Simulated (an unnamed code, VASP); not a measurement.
# Si2Ni: VASP beside the unnamed code, part 2 of 2

Aim: how closely do two programs agree when they are given the same cell, functional and k mesh? The cell is taken from a series of runs on this material, whose earlier steps may have relaxed, scaled, displaced or heated it; both programs get it as it stands.

VASP 6.6.1 and the unnamed code.

So far: The structure; the unnamed code: zone-centre phonons, PBEsol.

### 3. VASP: zone-centre phonons, PBEsol

Level of this step: PBEsol, no spin polarisation; plane waves and PAW (Si, Ni) (VASP).

The same cell, functional, mesh and smearing now go to VASP, with its own data sets.

Lines of VASP's logs that name or quote its potential files are left out.

INCAR

```
SYSTEM = Si2Ni
PREC = Accurate
ENCUT = 600
EDIFF = 1E-08
NELM = 120
ISMEAR = 1
SIGMA = 0.2
LREAL = .FALSE.
ALGO = Normal
GGA = PS
NBANDS = 15
LASPH = .TRUE.
LORBIT = 11
LWAVE = .FALSE.
LCHARG = .FALSE.
ISIF = 2
IBRION = 8
GGA_COMPAT = .FALSE.
KPAR = 2
```

POSCAR

```
Si2Ni
1.0
    0.1044153094      2.7183651962      2.7183651962
    2.7183651962      0.1044153094      2.7183651962
    2.7183651962      2.7183651962      0.1044153094
Si Ni
2 1
Direct
    0.2450616316      0.2450616316      0.2450616316
    0.7549383684      0.7549383684      0.7549383684
    0.0000000000      0.0000000000      0.0000000000
```

KPOINTS

```
Automatic mesh
0
Gamma
16 16 16
0 0 0
```

The projector-augmented-wave data sets are Si and Ni (PBE family, release 64).

On the command line:

```sh
> mpirun -np 2 vasp_std
```

Numbers of over 12 decimals in the logs are rounded to 6 here.

Output:

```text
[banner, memory and clock lines left out]
running    2 mpi-ranks, on    1 nodes
 distrk:  each k-point on    1 cores,    2 groups
 distr:  one band on    1 cores,    1 groups

 POSCAR found type information on POSCAR SiNi
 POSCAR found :  2 types and       3 ions
|                                                                             |
|               ----> ADVICE to this user running VASP <----                  |
|                                                                             |
|     You enforced a specific xc type in the INCAR file but a different       |
|     [... a line on the potential file left out ...]
|     I HOPE YOU KNOW WHAT YOU ARE DOING!                                     |
|                                                                             |

 LDA part: xc-table for (Slater+PW92), standard interpolation
 POSCAR, INCAR and KPOINTS ok, starting setup
 FFT: planning ... GRIDC
 FFT: planning ... GRID_SOFT
 FFT: planning ... GRID
 WAVECAR not read
 entering main loop
       N       E                     dE             d eps       ncg     rms          rms(c)
DAV:   1     0.718437468057E+02    0.71844E+02   -0.86616E+03 12581   0.139E+03
DAV:   2    -0.171139618366E+02   -0.88958E+02   -0.82053E+02 13315   0.244E+02
DAV:   3    -0.211788492018E+02   -0.40649E+01   -0.39794E+01 16364   0.562E+01
DAV:   4    -0.212475639568E+02   -0.68715E-01   -0.68619E-01 14739   0.680E+00
DAV:   5    -0.212492798613E+02   -0.17159E-02   -0.17157E-02 16594   0.115E+00    0.176E+01
DAV:   6    -0.258669251342E+02   -0.46176E+01   -0.46408E+01 13557   0.167E+02    0.251E+01
DAV:   7    -0.190436632271E+02    0.68233E+01   -0.14143E+01 15648   0.104E+02    0.395E+00
DAV:   8    -0.189710974787E+02    0.72566E-01   -0.19185E+00 18478   0.220E+01    0.281E+00
DAV:   9    -0.189168682709E+02    0.54229E-01   -0.28196E-01 15303   0.105E+01    0.681E-01
DAV:  10    -0.189140390942E+02    0.28292E-02   -0.11415E-02 17284   0.226E+00    0.287E-01
DAV:  11    -0.189138857382E+02    0.15336E-03   -0.11108E-03 19454   0.342E-01    0.640E-02
DAV:  12    -0.189139044359E+02   -0.18698E-04   -0.48222E-05 16462   0.111E-01    0.262E-02
DAV:  13    -0.189138979336E+02    0.65023E-05   -0.14777E-05 16716   0.992E-02    0.483E-03
DAV:  14    -0.189138978708E+02    0.62744E-07   -0.15078E-06 14744   0.912E-03    0.154E-03
DAV:  15    -0.189138978562E+02    0.14690E-07   -0.97297E-08 16353   0.304E-03    0.346E-04
DAV:  16    -0.189138978766E+02   -0.20447E-07   -0.10385E-08 10259   0.168E-03    0.393E-04
DAV:  17    -0.189138978846E+02   -0.79822E-08   -0.46586E-09  8201   0.167E-03
   1 F= -.18913898E+02 E0= -.18913914E+02  d E =0.478235E-04
 Linear response reoptimize wavefunctions to high precision
DAV:   1    -0.189138978881E+02   -0.34920E-08   -0.13207E-09  9624   0.270E-04
DAV:   2    -0.189138978881E+02   -0.29559E-10   -0.10166E-10  7599   0.102E-04
 Linear response DOF=           2
 Linear response progress:
  Degree of freedom:   1/  2
       N       E                     dE             d eps       ncg     rms          rms(c)
RMM:   1    -0.203001202596E-01   -0.20300E-01    0.29918E-02 82535   0.124E+00
RMM:   2    -0.177338796756E-01    0.25662E-02   -0.11686E-03 49109   0.539E-01    0.972E-02
RMM:   3    -0.179041066005E-01   -0.17023E-03   -0.43978E-04 55282   0.157E-01    0.550E-02
RMM:   4    -0.180402089351E-01   -0.13610E-03   -0.10195E-04 45476   0.124E-01    0.488E-02
RMM:   5    -0.180607657897E-01   -0.20557E-04   -0.39975E-05 45717   0.836E-02    0.704E-03
RMM:   6    -0.180510879838E-01    0.96778E-05   -0.52582E-06 57823   0.161E-02    0.375E-03
RMM:   7    -0.180367016067E-01    0.14386E-04   -0.86703E-07 55951   0.690E-03    0.110E-03
RMM:   8    -0.180434560213E-01   -0.67544E-05   -0.44644E-08 53611   0.279E-03    0.361E-04
RMM:   9    -0.180431551673E-01    0.30085E-06   -0.30363E-08 60146   0.897E-04    0.105E-04
RMM:  10    -0.180428356865E-01    0.31948E-06   -0.70757E-09 58493   0.276E-04    0.373E-05
RMM:  11    -0.180429495385E-01   -0.11385E-06    0.31011E-09 58843   0.104E-04    0.112E-05
RMM:  12    -0.180429490717E-01    0.46680E-09   -0.77025E-11 61457   0.345E-05    0.683E-06
 first order change of Fermi-energy   0.18606E+00
 force on displaced ion       1 direction 1 :  -9.332   0.700   0.700
 Linear response progress:
  Degree of freedom:   2/  2
       N       E                     dE             d eps       ncg     rms          rms(c)
RMM:   1    -0.192169754126E+00   -0.19217E+00   -0.10885E-01 51592   0.256E+00
RMM:   2    -0.188208521816E+00    0.39612E-02   -0.24619E-03 46703   0.631E-01    0.211E-01
RMM:   3    -0.188010740438E+00    0.19778E-03   -0.34146E-04 52302   0.142E-01    0.124E-01
RMM:   4    -0.188640743372E+00   -0.63000E-03   -0.39423E-04 55799   0.140E-01    0.782E-03
RMM:   5    -0.188597151505E+00    0.43592E-04   -0.68950E-06 57289   0.261E-02    0.442E-03
RMM:   6    -0.188585465505E+00    0.11686E-04   -0.60636E-07 57901   0.593E-03    0.128E-03
RMM:   7    -0.188576531998E+00    0.89335E-05   -0.50966E-08 52627   0.252E-03    0.799E-04
RMM:   8    -0.188571869728E+00    0.46623E-05   -0.11224E-08 51473   0.140E-03    0.217E-04
RMM:   9    -0.188570560895E+00    0.13088E-05   -0.33590E-09 59504   0.422E-04    0.529E-05
RMM:  10    -0.188569975484E+00    0.58541E-06   -0.11042E-10 60406   0.956E-05    0.129E-05
RMM:  11    -0.188569878213E+00    0.97271E-07   -0.36367E-10 60307   0.303E-05    0.620E-06
RMM:  12    -0.188569838344E+00    0.39869E-07   -0.33007E-10 60422   0.134E-05    0.129E-06
RMM:  13    -0.188569849256E+00   -0.10912E-07   -0.79509E-11 60002   0.651E-06    0.460E-07
RMM:  14    -0.188569847659E+00    0.15969E-08    0.12254E-10 48462   0.398E-06    0.159E-07
 first order change of Fermi-energy   0.45553E-04
 force on displaced ion       3 direction 1 : -11.535   1.008   1.008
 Linear response finished
```

Hardware: 2 MPI ranks of Intel Xeon Platinum 8259CL at 2.50GHz (Skylake/Cascade Lake), shared host.

OUTCAR, selected parts (step 3):

```text
ion  position               nearest neighbor table
   1  0.245  0.245  0.245-   3 2.30   3 2.30   3 2.30   3 2.35   2 2.61   2 2.61   2 2.61   2 2.73
                             2 2.73   2 2.73
   2  0.755  0.755  0.755-   3 2.30   3 2.30   3 2.30   3 2.35   1 2.61   1 2.61   1 2.61   1 2.73
                             1 2.73   1 2.73
   3  0.000  0.000  0.000-   2 2.30   2 2.30   2 2.30   1 2.30   1 2.30   1 2.30   2 2.35   1 2.35

  LATTYP: Found a trigonal (rhomboedric) cell.
 ALAT       =     3.8457666644
 COS(alpha) =     0.5380141719

 Subroutine GETGRP returns: Found 12 space group operations
 (whereof 12 operations were pure point group operations)

The static configuration has the point symmetry D_3d.

 Found    417 irreducible k-points:

   k-points           NKPTS =    417   k-points in BZ     NKDIM =    417   number of bands    NBANDS=     15

   dimension x,y,z NGX =    32 NGY =   32 NGZ =   32
   dimension x,y,z NGXF=    64 NGYF=   64 NGZF=   64

   ENCUT  =  600.0 eV  44.10 Ry    6.64 a.u.   7.68  7.68  7.68*2*pi/ulx,y,z

   NELECT =      18.0000    total number of electrons

 k-points in reciprocal lattice and weights: Automatic mesh
   0.00000000  0.00000000  0.00000000       0.000
   0.06250000  0.00000000  0.00000000       0.001
   0.12500000  0.00000000  0.00000000       0.001
   0.18750000  0.00000000  0.00000000       0.001
   0.25000000  0.00000000  0.00000000       0.001
   0.31250000  0.00000000  0.00000000       0.001
   0.37500000  0.00000000  0.00000000       0.001
   0.43750000 -0.00000000 -0.00000000       0.001
   0.50000000  0.00000000  0.00000000       0.001
[...]
-0.43750000  0.50000000  0.43750000       0.001
   0.50000000  0.50000000  0.50000000       0.000

 average (electrostatic) potential at core
       1 -79.0282       2 -79.0282       3 -81.6802

  Total        1.4423760      1.4423760      1.4423760     -0.7111599     -0.7111599     -0.7111599
  in kB       61.0372535     61.0372535     61.0372535    -30.0942666    -30.0942666    -30.0942666
  external PRESSURE =      61.0372535 kB  Pullay stress =       0.0000000 kB

  energy-cutoff  :      600.00
  volume of cell :       37.86
      direct lattice vectors                 reciprocal lattice vectors
     0.104415309  2.718365196  2.718365196    -0.194885839  0.187676966  0.187676966
     2.718365196  0.104415309  2.718365196     0.187676966 -0.194885839  0.187676966
     2.718365196  2.718365196  0.104415309     0.187676966  0.187676966 -0.194885839

 POSITION                                       TOTAL-FORCE (eV/Angst)
 -----------------------------------------------------------------------------------
      1.35792      1.35792      1.35792        -0.001889     -0.001889     -0.001889
      4.18322      4.18322      4.18322         0.001889      0.001889      0.001889
      0.00000      0.00000      0.00000         0.000000     -0.000000     -0.000000
 -----------------------------------------------------------------------------------
    total drift:                               -0.000000     -0.000000     -0.000000

 Eigenvectors and eigenvalues of the dynamical matrix
 ----------------------------------------------------

   1 f  =   10.953712 THz    68.824204 2PiTHz  365.376510 cm-1    45.300893 meV
             X         Y         Z           dx          dy          dz
      1.357922  1.357922  1.357922    -0.576787    0.266313    0.310474
      4.183223  4.183223  4.183223     0.576787   -0.266313   -0.310474
      0.000000  0.000000  0.000000    -0.000000    0.000000   -0.000000

   2 f  =   10.953712 THz    68.824204 2PiTHz  365.376510 cm-1    45.300893 meV
             X         Y         Z           dx          dy          dz
      1.357922  1.357922  1.357922    -0.025497    0.512260   -0.486764
      4.183223  4.183223  4.183223     0.025497   -0.512260    0.486764
      0.000000  0.000000  0.000000     0.000000   -0.000000    0.000000

   3 f  =   10.336451 THz    64.945835 2PiTHz  344.786883 cm-1    42.748106 meV
             X         Y         Z           dx          dy          dz
      1.357922  1.357922  1.357922    -0.206384   -0.206384    0.412767
      4.183223  4.183223  4.183223    -0.206384   -0.206384    0.412767
      0.000000  0.000000  0.000000     0.285444    0.285444   -0.570888

   4 f  =   10.336451 THz    64.945835 2PiTHz  344.786883 cm-1    42.748106 meV
             X         Y         Z           dx          dy          dz
      1.357922  1.357922  1.357922     0.357467   -0.357467   -0.000000
      4.183223  4.183223  4.183223     0.357467   -0.357467    0.000000
      0.000000  0.000000  0.000000    -0.494404    0.494404    0.000000

   5 f  =    9.826410 THz    61.741154 2PiTHz  327.773749 cm-1    40.638747 meV
             X         Y         Z           dx          dy          dz
      1.357922  1.357922  1.357922    -0.408248   -0.408248   -0.408248
      4.183223  4.183223  4.183223     0.408248    0.408248    0.408248
      0.000000  0.000000  0.000000     0.000000   -0.000000    0.000000

   6 f  =    9.007908 THz    56.598354 2PiTHz  300.471463 cm-1    37.253697 meV
             X         Y         Z           dx          dy          dz
      1.357922  1.357922  1.357922    -0.291982   -0.291982   -0.291982
      4.183223  4.183223  4.183223    -0.291982   -0.291982   -0.291982
      0.000000  0.000000  0.000000     0.403517    0.403517    0.403517

   7 f/i=    0.001655 THz     0.010400 2PiTHz    0.055213 cm-1     0.006845 meV
             X         Y         Z           dx          dy          dz
      1.357922  1.357922  1.357922    -0.252561   -0.146442    0.399002
      4.183223  4.183223  4.183223    -0.252561   -0.146442    0.399002
      0.000000  0.000000  0.000000    -0.365216   -0.211763    0.576978

   8 f/i=    0.001655 THz     0.010400 2PiTHz    0.055213 cm-1     0.006845 meV
             X         Y         Z           dx          dy          dz
      1.357922  1.357922  1.357922    -0.314912    0.376180   -0.061268
      4.183223  4.183223  4.183223    -0.314912    0.376180   -0.061268
      0.000000  0.000000  0.000000    -0.455380    0.543976   -0.088596

   9 f/i=    0.004975 THz     0.031260 2PiTHz    0.165955 cm-1     0.020576 meV
             X         Y         Z           dx          dy          dz
      1.357922  1.357922  1.357922    -0.285330   -0.285330   -0.285330
      4.183223  4.183223  4.183223    -0.285330   -0.285330   -0.285330
      0.000000  0.000000  0.000000    -0.412925   -0.412925   -0.412925

 ELASTIC MODULI CONTR FROM IONIC RELAXATION (kBar)
 Direction    XX          YY          ZZ          XY          YZ          ZX
 --------------------------------------------------------------------------------
 XX          -4.1980     -0.0397     -0.0397     30.3003    -16.1563     29.7766
 YY          -0.0397     -4.1980     -0.0397     29.7766     30.3003    -16.1563
 ZZ          -0.0397     -0.0397     -4.1980    -16.1563     29.7766     30.3003
 XY          30.3003     29.7766    -16.1563   -492.4737     20.7544     20.7544
 YZ         -16.1563     30.3003     29.7766     20.7544   -492.4737     20.7544
 ZX          29.7766    -16.1563     30.3003     20.7544     20.7544   -492.4737
 --------------------------------------------------------------------------------
```

This run has no spin polarisation, so a moment on Ni, if there is one, isn't seen.

### 4. Side by side

Known differences besides the potentials themselves: the data sets hold 26 valence electrons in the unnamed code (on its PAW soft_1 files) and 18 in VASP; the cutoff is 420 eV in the unnamed code and 600 eV in VASP; the unnamed code makes its cores anew for this functional, VASP keeps those of its PBE data sets. Total energies have different zeros and are not compared.

The two programs side by side:

```tsv
quantity	unnamed code	VASP	difference
optical mode 1 (cm⁻¹)	299.4	300.5	-0.34 %
optical mode 2 (cm⁻¹)	326.7	327.8	-0.32 %
optical mode 3 to 4 (cm⁻¹)	344.2	344.8	-0.16 %
optical mode 5 to 6 (cm⁻¹)	365.1	365.4	-0.09 %
```

Modes are paired by rising frequency, not by their patterns, so a pair may set unlike modes beside each other; they are those without the splitting of longitudinal modes.

### 5. Results

```
r.m.s. difference of the optical zone-centre modes, each program's sorted by frequency (zone-centre phonons, PBEsol) : 0.70 cm⁻¹
```

**Reading.** The r.m.s. difference of the optical zone-centre modes, each program's sorted by frequency is 0.70 cm⁻¹ (zone-centre phonons, PBEsol). The data sets hold unlike numbers of valence electrons (26 in the unnamed code and 18 in VASP), so part of the differences may come from the potentials. Such differences can come from data sets, numerical settings and the points named under the comparisons, not from the functional's error against experiment.

[Lines on the potential files, build, host, timing and source positions are cut from VASP's logs without a mark.]

[Logs are printed without paths, hosts, clocks, repeated set-up lines and the standing remarks that a program may print on its own settings, such as how far it seeks lower states.]

[Hosts, paths, dates, database ids (printed as entryN), source tags and the programs' standing remarks are cut or masked in the printed files.]

[VASP runs that did not converge can be left out without a line of their own.]
